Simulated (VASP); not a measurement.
# Ga16SbN15 (a cell with a defect) in VASP: single point with PBE

Aim: the single point of Ga16SbN15 (a cell with a defect) with PBE.

Program: VASP 6.6.1. These are calculated values, not measurements. Logs are shortened: lines on timing, memory, paths and dates and some standing lists are left out, and cuts for length are marked.

### 1 The cell of the first run

The cell holds a defect, 32 atoms: a = 6.437 Å, b = 6.437 Å, c = 10.486 Å, α = 90.00°, β = 90.00°, γ = 120.00°.

### 2 Single point, PBE, collinear spin

INCAR reads:

```
ALGO = Normal
EDIFF = 1E-6
ENCUT = 520
GGA = PE
GGA_COMPAT = False
ISIF = 2
ISMEAR = -1
ISPIN = 2
LASPH = True
LCHARG = False
LORBIT = 11
LREAL = Auto
LWAVE = False
MAGMOM = 0 0.01 0 0 0 0.02 -0.01 0 0 0 0 0 0 0.01 0 0 0.22 0 0 -0.01 0.01 -0.01 0.01 0.07 -0.01 0 -0.01 0.22 0.01 0 0 0.21
NBANDS = 170
NELECT = 287.0
NELM = 200
NUPDOWN = 1.0
PREC = Accurate
SIGMA = 0.01
```

KPOINTS reads:

```
k-points
0
Gamma
  1 1 1
```

POSCAR reads:

```
Ga16SbN15
1.0
    6.4367497267      0.0000000000      0.0000000000
   -3.2183748633      5.5743887811      0.0000000000
    0.0000000000      0.0000000000     10.4862402773
Ga N Sb
16 15 1
Direct
    0.3298410058      0.1631394821      0.2460650231
    0.1390318160      0.2947901854      0.5188978759
    0.3433652066      0.1695675003      0.7557647038
    0.1602815364      0.3233628735      0.9900781670
    0.3352211357      0.6642994882      0.1876269879
    0.1362610913      0.8621324222      0.5212817433
    0.3345482219      0.6639786901      0.7503760292
    0.1604676369      0.8386599066      0.9905519351
    0.8353983046      0.1638642095      0.2472839393
    0.6654029211      0.3329240442      0.4993265631
    0.8299644240      0.1690427950      0.7566969046
    0.6653721449      0.3336486208      1.0059466100
    0.8356660021      0.6689633013      0.2459721279
    0.7059029156      0.8611439291      0.5194107794
    0.8290842306      0.6552901033      0.7557844698
    0.6756038955      0.8386965754      0.9899350492
    0.3310118710      0.1682546418      0.4384180916
    0.1595907142      0.3173536525      0.1751521776
    0.3403259504      0.1707339802      0.9382713586
    0.1631721510      0.3237374211      0.7010702175
    0.1607547511      0.8380671285      0.1763639959
    0.3321476372      0.6668644612      0.9400816116
    0.1640724961      0.8347713843      0.6999652534
    0.8322061123      0.1674900305      0.4376643414
    0.6668197630      0.3324388303      0.1930662824
    0.8284978034      0.1706236910      0.9390033701
    0.6673832861      0.3313570926      0.6866951147
    0.8300118943      0.6675782640      0.4384407531
    0.6821895497      0.8397004040      0.1750065802
    0.8284538150      0.6589075373      0.9382984400
    0.6750788368      0.8358433776      0.7012743700
    0.3305379493      0.6707068060      0.4158292066
```

Potentials or basis: VASP PAW PBE potentials, release 64 (Ga_d, N, Sb).

Started as:

```bash
> cat potpaw_PBE.64/Ga_d/POTCAR potpaw_PBE.64/N/POTCAR potpaw_PBE.64/Sb/POTCAR > POTCAR
> mpirun -np 1 vasp_gam > vasp.out
```

OUTCAR:

```text
EDIFF = 1E-6
   ENCUT = 520
   GGA = PE
   ISIF = 2
   ISMEAR = -1
   ISPIN = 2
   LASPH = True
   LORBIT = 11
   LREAL = Auto
   NELECT = 287.0
   NELM = 200
   NUPDOWN = 1.0
   PREC = Accurate

 ion  position               nearest neighbor table
   1  0.330  0.163  0.246-  21 1.95  18 1.96  25 1.96  17 2.02
   2  0.139  0.295  0.519-  20 1.92  24 1.92  17 1.98  32 2.36   6 2.78  14 2.79
   3  0.343  0.170  0.756-  19 1.91  27 1.95  20 1.95  23 1.96
   4  0.160  0.323  0.990-  26 1.93  19 1.93  18 1.94  22 1.99   5 2.81
   5  0.335  0.664  0.188-  18 1.94  29 1.94  21 1.94  32 2.39  16 2.81   4 2.81   8 2.84
   6  0.136  0.862  0.521-  23 1.90  17 1.93  28 1.93  32 2.42  14 2.77   2 2.78
   7  0.335  0.664  0.750-  20 1.97  31 1.97  23 1.97  22 1.99
   8  0.160  0.839  0.991-  30 1.93  19 1.93  21 1.95  22 1.99   5 2.84
   9  0.835  0.164  0.247-  18 1.96  29 1.96  25 1.96  24 2.00
  10  0.665  0.333  0.499-  24 1.96  27 1.96  17 1.97  28 1.97
  11  0.830  0.169  0.757-  26 1.91  31 1.95  20 1.95  27 1.95
  12  0.665  0.334  0.006-  19 1.95  30 1.95  26 1.95  25 1.96
  13  0.836  0.669  0.246-  21 1.95  29 1.96  25 1.96  28 2.02
  14  0.706  0.861  0.519-  31 1.92  24 1.92  28 1.98  32 2.36   6 2.77   2 2.79
  15  0.829  0.655  0.756-  30 1.91  27 1.95  31 1.95  23 1.96
  16  0.676  0.839  0.990-  26 1.93  30 1.93  29 1.94  22 1.98   5 2.81
  17  0.331  0.168  0.438-   6 1.93  10 1.97   2 1.98   1 2.02
  18  0.160  0.317  0.175-   5 1.94   4 1.94   1 1.96   9 1.96
  19  0.340  0.171  0.938-   3 1.91   8 1.93   4 1.93  12 1.95
  20  0.163  0.324  0.701-   2 1.92  11 1.95   3 1.95   7 1.97
  21  0.161  0.838  0.176-   5 1.94   8 1.95  13 1.95   1 1.95
  22  0.332  0.667  0.940-  16 1.98   4 1.99   8 1.99   7 1.99
[... 8 lines left out ...]
  31  0.675  0.836  0.701-  14 1.92  11 1.95  15 1.95   7 1.97
  32  0.331  0.671  0.416-  14 2.36   2 2.36   5 2.39   6 2.42

  LATTYP: Found a hexagonal cell.
 ALAT       =     6.4367497267
 C/A-ratio  =     1.6291203981

  Lattice vectors:

 A1 = (   6.4367497267,   0.0000000000,   0.0000000000)
 A2 = (  -3.2183748633,   5.5743887811,   0.0000000000)
 A3 = (   0.0000000000,   0.0000000000,  10.4862402773)

Analysis of symmetry for initial positions (statically):
=====================================================================
 Subroutine PRICEL returns:
 Original cell was already a primitive cell.

 Routine SETGRP: Setting up the symmetry group for a
 hexagonal supercell.

 Subroutine GETGRP returns: Found  1 space group operations
 (whereof  1 operations were pure point group operations)
 out of a pool of 24 trial point group operations.

[... 205 lines left out ...]
  ---------------------------------------------------
  ext. energy  EPLUGINS =         0.00000000
  ---------------------------------------------------
  free energy    TOTEN  =      -176.64951535 eV

  energy without entropy =     -176.63971051  energy(sigma->0) =     -176.64461293

 E-fermi :   7.3202     XC(G=0): -11.5954

 val. band max:        7.3058900340   @ k =   0.0000   0.0000   0.0000
 cond. band min:       7.3345298358   @ k =   0.0000   0.0000   0.0000
 fundamental gap:      0.0286398018
 Fermi energy:         7.1821724263

 spin component 1

 k-point     1 :       0.0000    0.0000    0.0000
  band No.  band energies     occupation
      1     -10.1759      1.00000
      2      -9.7162      1.00000
      3      -9.5826      1.00000
      4      -9.5707      1.00000
      5      -9.5394      1.00000
      6      -9.4046      1.00000
[... 147 lines left out ...]
    154      10.3924      0.00000
    155      10.4781      0.00000
 Fermi energy:         7.3202099342

 spin component 2

 k-point     1 :       0.0000    0.0000    0.0000
  band No.  band energies     occupation
      1     -10.1290      1.00000
      2      -9.6189      1.00000
      3      -9.5818      1.00000
      4      -9.4911      1.00000
      5      -9.4433      1.00000
      6      -9.3728      1.00000
[... 147 lines left out ...]
    154      10.3790      0.00000
    155      10.4989      0.00000
 [bands above 155 left out]

------------------------ aborting loop because EDIFF is reached ----------------------------------------

  FORCE on cell =-STRESS in cart. coord.  units (eV):
  Direction    XX          YY          ZZ          XY          YZ          ZX
  --------------------------------------------------------------------------------------
  -------------------------------------------------------------------------------------
  Total       25.3226575     29.9062720     11.3179673      3.0193405     -0.1286407     -0.1335315
  in kB      107.8291497    127.3471350     48.1942618     12.8569805     -0.5477788     -0.5686048
  external PRESSURE =      94.4568488 kB  Pullay stress =       0.0000000 kB

 VOLUME and BASIS-vectors are now :
 -----------------------------------------------------------------------------
  energy-cutoff  :      520.00
  volume of cell :      376.26
      direct lattice vectors                 reciprocal lattice vectors
     6.436749727  0.000000000  0.000000000     0.155357912  0.089695933  0.000000000
    -3.218374863  5.574388781  0.000000000     0.000000000  0.179391865  0.000000000
     0.000000000  0.000000000 10.486240277     0.000000000  0.000000000  0.095363064

 POSITION                                       TOTAL-FORCE (eV/Angst)
 -----------------------------------------------------------------------------------
      1.59806      0.90940      2.58030        -0.080551      0.049084     -0.014823
     -0.05383      1.64328      5.44129         0.119485     -0.464033      0.547981
      1.66442      0.94524      7.92513        -0.151268     -0.059571      0.297076
     -0.00901      1.80255     10.38220         0.064781     -0.069807      0.308083
      0.01977      3.70306      1.96750        -0.023924      0.002819     -0.012052
     -1.89759      4.80586      5.46629        -0.155886      0.070072      0.379371
[... 24 lines left out ...]
      1.65526      4.65932      7.35373        -0.126675     -0.101413     -0.188250
     -0.03100      3.73878      4.36048        -0.158375      0.076197     -0.950900
 -----------------------------------------------------------------------------------
    total drift:                                0.009909     -0.000891     -0.000076

  FREE ENERGIE OF THE ION-ELECTRON SYSTEM (eV)
  ---------------------------------------------------
  free  energy   TOTEN  =      -176.6495153457 eV

  energy  without entropy=     -176.6397105060  energy(sigma->0) =     -176.64461293

 total charge

# of ion       s       p       d       tot
------------------------------------------
    1        0.737   0.851  10.164  11.752
    2        0.814   0.995  10.161  11.970
    3        0.753   0.913  10.197  11.863
    4        0.745   0.910  10.198  11.853
    5        0.749   0.953  10.189  11.892
    6        0.819   0.982  10.156  11.957
[... 24 lines left out ...]
   31        1.191   2.580   0.000   3.771
   32        1.120   1.659   0.039   2.818
--------------------------------------------------
tot         31.103  54.855 162.894 248.852

 magnetization (x)

# of ion       s       p       d       tot
------------------------------------------
    1       -0.006  -0.003   0.001  -0.008
    2       -0.005   0.033   0.009   0.036
    3       -0.003   0.000   0.001  -0.002
    4       -0.003   0.000   0.000  -0.002
    5       -0.005  -0.007   0.003  -0.009
    6       -0.007   0.042   0.030   0.065
[... 24 lines left out ...]
   31       -0.005   0.008   0.000   0.003
   32        0.005   0.309   0.004   0.319
--------------------------------------------------
tot         -0.138   0.848   0.084   0.794
```

OSZICAR:

```text
N       E                     dE             d eps       ncg     rms          rms(c)
DAV:   1     0.600431649952E+04    0.60043E+04   -0.11568E+05   752   0.361E+03
DAV:   2     0.149618026113E+04   -0.45081E+04   -0.42582E+04   680   0.104E+03
[... 16 lines left out ...]
DAV:  19    -0.176649471071E+03   -0.20887E-04   -0.12259E-04   888   0.527E-02    0.380E-02
DAV:  20    -0.176649487210E+03   -0.16139E-04   -0.83813E-05   832   0.611E-02    0.335E-02
DAV:  21    -0.176649504404E+03   -0.17193E-04   -0.20268E-04   888   0.430E-02    0.259E-02
DAV:  22    -0.176649510741E+03   -0.63373E-05   -0.14016E-04   840   0.506E-02    0.130E-02
DAV:  23    -0.176649514742E+03   -0.40014E-05   -0.50259E-05   872   0.281E-02    0.987E-03
DAV:  24    -0.176649515346E+03   -0.60338E-06   -0.76820E-06   736   0.144E-02
   1 F= -.17664952E+03 E0= -.17664461E+03  d E =-.980484E-02  mag=     1.0000
```

Run time: 8.9 min. Hardware: 1 thread of Oxide Virtual Turin-like, shared host; peak memory 0.55 GiB.

Results:

- Free energy: -176.6495 eV
- Largest force: 0.967 eV/Å
- Net moment: 1.00 μB per cell
- Site moments: Ga -0.01, +0.04, -0.00, +0.07, +0.02, +0.00 (each value once); N +0.18, +0.00, -0.00, -0.01, +0.01, +0.06, +0.19 (each value once); Sb +0.32 μB
- Valence electrons inside the program's atomic spheres: Ga 11.75, 11.97, 11.86, 11.85, 11.89, 11.96, 11.84, 11.77, 11.87, 11.82, 11.98 (each value once); N 3.73, 3.77, 3.79, 3.74, 3.75 (each value once); Sb 2.82

Forces on the atoms (eV/Å):
```
Ga  -0.081  0.049 -0.015
Ga   0.119 -0.464  0.548
Ga  -0.151 -0.060  0.297
Ga   0.065 -0.070  0.308
Ga  -0.024  0.003 -0.012
Ga  -0.156  0.070  0.379
Ga  -0.082  0.043  0.374
Ga   0.021  0.000  0.320
Ga   0.026 -0.004 -0.048
Ga   0.004  0.024  0.364
Ga   0.013  0.004  0.283
Ga   0.058 -0.037 -0.018
Ga  -0.069  0.055  0.002
Ga   0.511  0.147  0.557
Ga  -0.011  0.171  0.293
Ga   0.092 -0.003  0.320
N   -0.085  0.106 -0.183
N    0.040  0.073 -0.292
N   -0.005 -0.033 -0.285
N    0.006  0.085 -0.212
N    0.024 -0.011 -0.380
N    0.005 -0.009  0.124
N    0.030 -0.039 -0.094
N    0.028  0.124 -0.039
N   -0.029 -0.016  0.351
N   -0.039  0.014 -0.319
N    0.004 -0.003 -0.635
N    0.014 -0.125 -0.224
N   -0.059 -0.071 -0.327
N    0.017  0.002 -0.299
N   -0.127 -0.101 -0.188
Sb  -0.158  0.076 -0.951
```

Caveat: the k points lie up to 1.13 Å⁻¹ apart, too coarse for converged energies, forces and pressures; the cell carries a net charge on a neutralising background, which shifts energy and pressure; the cell is charged against a uniform background, so pressure and absolute levels hang on convention; spin-orbit coupling is left out, which moves the levels of the heavy elements; the total moment is fixed, so each spin has its own Fermi level and the state may be an excited one.
